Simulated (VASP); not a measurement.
A run of VASP 6.6.1 is set up as follows.

Contents of INCAR:

```
SYSTEM = MoS2
PREC = Accurate
ENCUT = 520
EDIFF = 1E-7
ISMEAR = 1
SIGMA = 0.135
LREAL = .FALSE.
LASPH = .TRUE.
NELM = 80
ALGO = Normal
ISIF = 2
LWAVE = .FALSE.
LCHARG = .TRUE.
GGA = PS
LELF = .TRUE.
LVHAR = .TRUE.
NBANDS = 35
```

Contents of KPOINTS:

```
regular mesh
0
G
  12 12 4
  0 0 0
```

The input POSCAR:

```
MoS2
1.0
    2.9687029582      0.0000000000      0.0000000000
   -1.4843514791      2.5709721781      0.0000000000
    0.0000000000      0.0000000000     13.7397510311
Mo S
2 4
Direct
    0.3333333333      0.6666666667      0.2500000000
    0.6666666667      0.3333333333      0.7500000000
    0.3333333333      0.6666666667      0.6259932117
    0.6666666667      0.3333333333      0.1259932117
    0.3333333333      0.6666666667      0.8740067883
    0.6666666667      0.3333333333      0.3740067883
```

Potentials or basis: VASP PAW PBE potentials, release 64 (Mo_sv, S).

Command:

```sh
$ cat potpaw_PBE.64/Mo_sv/POTCAR potpaw_PBE.64/S/POTCAR > POTCAR
$ mpirun -np 1 vasp_std > vasp.out
```

Estimate the band gap on the k mesh.

0.93 eV (least direct gap 1.57 eV).

Predict the pressure.

3.0 GPa.

Estimate the largest force.

1.421 eV/Å.

Forces in eV/Å, atoms in the order of the input:
```
Mo   0.000  0.000  0.000
Mo   0.000  0.000  0.000
S    0.000  0.000  1.421
S    0.000  0.000  1.421
S    0.000  0.000 -1.421
S    0.000  0.000 -1.421
```

Caveat: the PAW data sets were made with another functional, which shifts forces and pressure a little; this functional lacks dispersion, which binds the layers, so the pressure and a relaxed spacing across them are unreliable. A k mesh can miss the band edges.

Time and hardware: the PBEsol single point behind this (6 atoms in its input) took 3.2 min on one MPI rank of Intel Xeon Platinum 8488C (Sapphire Rapids). The host was shared with other jobs, which can slow a run.
